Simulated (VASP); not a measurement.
# ZrIn3 (I4/mmm) in VASP: further runs

Runs on ZrIn3. Level: PBE. Tasks: single point.

All numbers are computed with VASP 6.6.1; they aren't measurements. Logs are shortened: lines on timing, memory, paths and dates and some standing lists are left out, and cuts for length are marked.

## (1) Starting point

The structure is tetragonal, space group I4/mmm (No. 139). The conventional cell has a = 4.263 Å, b = 4.263 Å, c = 9.870 Å, α = 90.00°, β = 90.00°, γ = 90.00°. In (site symmetry 4/mmm) has 4 Zr at 3.01 Å and 8 In at 3.26 Å as nearest neighbours. Around In (site symmetry -4m2) lie 8 In at 3.01 to 3.26 Å and 4 Zr at 3.26 Å. Zr (site symmetry 4/mmm) has 12 In at 3.01 to 3.26 Å as nearest neighbours.

The cell comes from a database or a generator and needn't be the stable form of this composition.

## (2) Single point, PBE

Contents of INCAR:

```
SYSTEM = ZrIn3
PREC = Accurate
ENCUT = 400
EDIFF = 1E-6
ISMEAR = 0
SIGMA = 0.2
LREAL = .False.
LASPH = .True.
NELM = 100
ALGO = Normal
ISIF = 2
LWAVE = .False.
LCHARG = .False.
GGA = PE
ADDGRID = .False.
```

Contents of KPOINTS:

```
regular mesh
0
Gamma
  2 2 2
  0 0 0
```

Contents of POSCAR:

```
ZrIn3
1.0
   -2.1315156524      2.1315156524      4.9351089077
    2.1315156524     -2.1315156524      4.9351089077
    2.1315156524      2.1315156524     -4.9351089077
In Zr
3 1
Direct
    0.5000000000      0.5000000000      0.0000000000
    0.7500000000      0.2500000000      0.5000000000
    0.2500000000      0.7500000000      0.5000000000
    0.0000000000      0.0000000000      0.0000000000
```

Potentials or basis: VASP PAW PBE potentials, release 64 (In, Zr_sv).

Command:

```sh
cat potpaw_PBE.64/In/POTCAR potpaw_PBE.64/Zr_sv/POTCAR > POTCAR
mpirun -np 1 vasp_std > vasp.out
```

OUTCAR:

```text
SYSTEM = ZrIn3
   PREC = Accurate
   ENCUT = 400
   EDIFF = 1E-6
   ISMEAR = 0
   LREAL = .False.
   LASPH = .True.
   NELM = 100
   ISIF = 2
   GGA = PE

 Found      4 irreducible k-points:

 Following reciprocal coordinates:
            Coordinates               Weight
  0.000000  0.000000  0.000000      1.000000
  0.500000  0.000000  0.000000      4.000000
  0.500000  0.500000  0.000000      2.000000
  0.500000  0.500000  0.500000      1.000000
   k-points           NKPTS =      4   k-points in BZ     NKDIM =      4   number of bands    NBANDS=     14
   number of dos      NEDOS =    301   number of ions     NIONS =      4
   total plane-waves  NPLWV =  64000
   dimension x,y,z NGX =    40 NGY =   40 NGZ =   40
   dimension x,y,z NGXF=    80 NGYF=   80 NGZF=   80
   ions per type =               3   1
   NGX,Y,Z   is equivalent  to a cutoff of  11.50, 11.50, 11.50 a.u.
   NGXF,Y,Z  is equivalent  to a cutoff of  23.00, 23.00, 23.00 a.u.
 SYSTEM =  ZrIn3
   PREC   = accura    normal or accurate (medium, high low for compatibility)
   ISTART =      0    job   : 0-new  1-cont  2-samecut
   ICHARG =      2    charge: 1-file 2-atom 10-const
   ISPIN  =      1    spin polarized calculation?
   LNONCOLLINEAR =      F non collinear calculations
   LSORBIT =      F    spin-orbit coupling
   LASPH  =      T    aspherical Exc in radial PAW
   ENCUT  =  400.0 eV  29.40 Ry    5.42 a.u.   9.43  9.43  9.43*2*pi/ulx,y,z
   NELM   =    100;   NELMIN=  2; NELMDL= -5     # of ELM steps
   EDIFF  = 0.1E-05   stopping-criterion for ELM
   LREAL  =      F    real-space projection
   EDIFFG = 0.1E-04   stopping-criterion for IOM
   NSW    =      0    number of steps for IOM
   IBRION =     -1    ionic relax: 0-MD 1-quasi-New 2-CG
   NFREE  =      0    steps in history (QN), initial steepest desc. (CG)
   ISIF   =      2    stress and relaxation
   ISYM   =      2    0-nonsym 1-usesym 2-fastsym
   POTIM  = 0.5000    time-step for ionic-motion
   TEBEG  =    0.0;   TEEND  =   0.0 temperature during run
   PSTRESS=    0.0 pullay stress
   NELECT =      21.0000    total number of electrons
   NUPDOWN=      -1.0000    fix difference up-down
   EMIN   =  10.00;   EMAX   =-10.00  energy-range for DOS
   EFERMI =   0.00;   METHOD = LEGACY
   ISMEAR =     0;   SIGMA  =   0.20  broadening in eV -4-tet -1-fermi 0-gaus
   EFERMI_NEDOS =   21; number of points for ismear=-14 and -15
   IALGO  =     38    algorithm
   IMIX   =      4    mixing-type and parameters
     AMIX     =   0.40;   BMIX     =  1.00
     AMIX_MAG =   1.60;   BMIX_MAG =  1.00
  volume/ion in A,a.u.               =      22.42       151.31
  Fermi-wavevector in a.u.,A,eV,Ry     =   1.009028  1.906787 13.852609  1.018138
  Thomas-Fermi vector in A             =   2.141931
   LORBIT       =      0    0 simple, 1 ext, 2 COOP (PROOUT), +10 PAW based schemes
   GGA     = PE    functional components
   LHFCALC =     F    Hartree Fock is set to
   AEXX    =    0.0000 exact exchange contribution
   IVDW    =     0    specifies the selected vdW correction
   LEPSILON=     F    determine dielectric tensor
   LRPA    =     F    only Hartree local field effects (RPA)
 non-spin polarized calculation
 Gauss-broadening in eV      SIGMA  =   0.20
  energy-cutoff  :      400.00
  volume of cell :       89.69
 maximum number of plane-waves:      1637
 NGX is ok and might be reduce to    40
   NGX = 19   NGY = 19   NGZ = 19

 number of electron      21.0000000 magnetization

 Free energy of the ion-electron system (eV)
  ---------------------------------------------------
  ext. energy  EPLUGINS =         0.00000000
  ---------------------------------------------------
  free energy    TOTEN  =       -17.06357962 eV

  energy without entropy =      -17.01857641  energy(sigma->0) =      -17.04107801

 E-fermi :   7.5690     XC(G=0): -10.6378

 val. band max:        7.0950353165   @ k =   0.0000   0.0000   0.0000
 cond. band min:       7.6643132411   @ k =   0.5000   0.0000   0.0000
 fundamental gap:      0.5692779246
 Fermi energy:         7.5689706412

 k-point     1 :       0.0000    0.0000    0.0000
  band No.  band energies     occupation
      1     -41.7846      2.00000
      2     -19.8980      2.00000
      3     -19.8980      2.00000
      4     -19.7552      2.00000
      5      -2.6311      2.00000
      6       3.3300      2.00000
      7       4.4289      2.00000
      8       5.8806      2.00000
      9       5.8806      2.00000
     10       5.9252      2.00000
     11       7.0950      1.99920
     12       8.5458      0.00000
     13       8.9400      0.00000
     14       8.9400      0.00000

 k-point     2 :       0.5000    0.0000    0.0000
  band No.  band energies     occupation
      1     -41.7839      2.00000
      2     -19.9302      2.00000
      3     -19.8800      2.00000
      4     -19.7517      2.00000
      5      -0.1416      2.00000
      6       0.1622      2.00000
      7       3.5248      2.00000
      8       3.6132      2.00000
      9       5.8753      2.00000
     10       6.7519      2.00000
     11       7.6643      0.50020
     12       8.8574      0.00000
     13       9.5086      0.00000
     14       9.6329      0.00000

 k-point     3 :       0.5000    0.5000    0.0000
  band No.  band energies     occupation
      1     -41.7809      2.00000
      2     -19.9297      2.00000
      3     -19.9296      2.00000
      4     -19.7474      2.00000
      5       1.0438      2.00000
      6       1.9440      2.00000
      7       2.3337      2.00000
      8       3.6500      2.00000
      9       4.6650      2.00000
     10       4.7628      2.00000
     11       6.0424      2.00000
     12       9.0922      0.00000
     13       9.2300      0.00000
     14       9.3783      0.00000

 k-point     4 :       0.5000    0.5000    0.5000
  band No.  band energies     occupation
      1     -41.7845      2.00000
      2     -19.8999      2.00000
      3     -19.8999      2.00000
      4     -19.7612      2.00000
      5      -1.2931      2.00000
      6      -0.4004      2.00000
      7       5.0964      2.00000
      8       6.0527      2.00000
      9       6.0527      2.00000
     10       6.9458      1.99999
     11       8.2085      0.00001
     12       8.2085      0.00001
     13       8.5321      0.00000
     14      10.0707      0.00000

------------------------ aborting loop because EDIFF is reached ----------------------------------------

  FORCE on cell =-STRESS in cart. coord.  units (eV):
  Direction    XX          YY          ZZ          XY          YZ          ZX
  --------------------------------------------------------------------------------------
  -------------------------------------------------------------------------------------
  Total        1.9413408      1.9413408      0.7275090      0.0000000      0.0000000     -0.0000000
  in kB       34.6799592     34.6799592     12.9961642      0.0000000      0.0000000     -0.0000000
  external PRESSURE =      27.4520275 kB  Pullay stress =       0.0000000 kB

 VOLUME and BASIS-vectors are now :
 -----------------------------------------------------------------------------
  energy-cutoff  :      400.00
  volume of cell :       89.69
      direct lattice vectors                 reciprocal lattice vectors
    -2.131515652  2.131515652  4.935108908     0.000000000  0.234574867  0.101314887
     2.131515652 -2.131515652  4.935108908     0.234574867  0.000000000  0.101314887
     2.131515652  2.131515652 -4.935108908     0.234574867  0.234574867  0.000000000

 POSITION                                       TOTAL-FORCE (eV/Angst)
 -----------------------------------------------------------------------------------
      0.00000      0.00000      4.93511         0.000000     -0.000000      0.000000
      0.00000      2.13152      2.46755         0.000000     -0.000000      0.000000
      2.13152      0.00000      2.46755        -0.000000      0.000000     -0.000000
      0.00000      0.00000      0.00000         0.000000     -0.000000      0.000000
 -----------------------------------------------------------------------------------
    total drift:                               -0.000000     -0.000000      0.000000

  FREE ENERGIE OF THE ION-ELECTRON SYSTEM (eV)
  ---------------------------------------------------
  free  energy   TOTEN  =       -17.0635796180 eV

  energy  without entropy=      -17.0185764074  energy(sigma->0) =      -17.04107801
```

Run time: 8.6 s. Hardware: 1 thread of Intel Xeon Platinum 8488C (Sapphire Rapids), shared host; peak memory 0.23 GiB.

These settings aren't checked as converged: the numbers below hold their error.

Results:

```yaml
Free_energy: -17.0636 eV
Pressure: 2.7 GPa
Band_gap_on_the_k_mesh: none (metal or under the smearing width)
```

Caveat: the k mesh is coarse (spacing up to 1.04 Å⁻¹), so the values aren't converged.

## (3) Single point, PBE

Changes to INCAR since step 2:

```diff
@@ -2,3 +2,3 @@
 PREC = Accurate
-ENCUT = 400
+ENCUT = 200
 EDIFF = 1E-6
```

Contents of KPOINTS:

```
regular mesh
0
Gamma
  3 3 3
  0 0 0
```

POSCAR is that of step 2.

Potentials or basis: VASP PAW PBE potentials, release 64 (In, Zr_sv).

Command:

```sh
cat potpaw_PBE.64/In/POTCAR potpaw_PBE.64/Zr_sv/POTCAR > POTCAR
mpirun -np 1 vasp_std > vasp.out
```

It took 5.4 s on 1 thread of Intel Xeon Platinum 8488C (Sapphire Rapids), shared host; peak memory 0.15 GiB.

The run converged, but a check on its numbers failed (symmetry, net force, bounds or a known fault of this set-up), so they aren't taken as properties of the crystal.

Caveat: the k mesh is coarse (spacing up to 0.69 Å⁻¹), so the values aren't converged; the cutoff lies under the usual one of these potentials, so the numbers hold a large basis-set error.

## (4) Single point, PBE

Changes to INCAR since step 3:

```diff
@@ -2,3 +2,3 @@
 PREC = Accurate
-ENCUT = 200
+ENCUT = 500
 EDIFF = 1E-6
```

Contents of KPOINTS:

```
regular mesh
0
Gamma
  2 2 2
  0 0 0
```

POSCAR is that of step 3.

Command:

```sh
cat potpaw_PBE.64/In/POTCAR potpaw_PBE.64/Zr_sv/POTCAR > POTCAR
mpirun -np 1 vasp_std > vasp.out
```

Wall time 10 s (1 thread of Intel Xeon Platinum 8488C (Sapphire Rapids), shared host); peak memory 0.24 GiB.

These settings aren't checked as converged: the numbers below hold their error.

What came out:

```yaml
Free_energy: -17.0640 eV
Pressure: 2.8 GPa
Band_gap_on_the_k_mesh: none (metal or under the smearing width)
```

Caveat: the k mesh is coarse (spacing up to 1.04 Å⁻¹), so the values aren't converged.

## (5) For comparison

An earlier run on the cell as given: functional PBE; potentials or basis VASP PAW PBE potentials, release 64 (In_d, Zr_sv); cutoff 520 eV; k mesh 9 × 9 × 9; occupations fermi-dirac, width 0.05 eV; no spin polarisation.

- Pressure: 1.6 GPa
- Band gap on the k mesh: none (metal or under the smearing width)
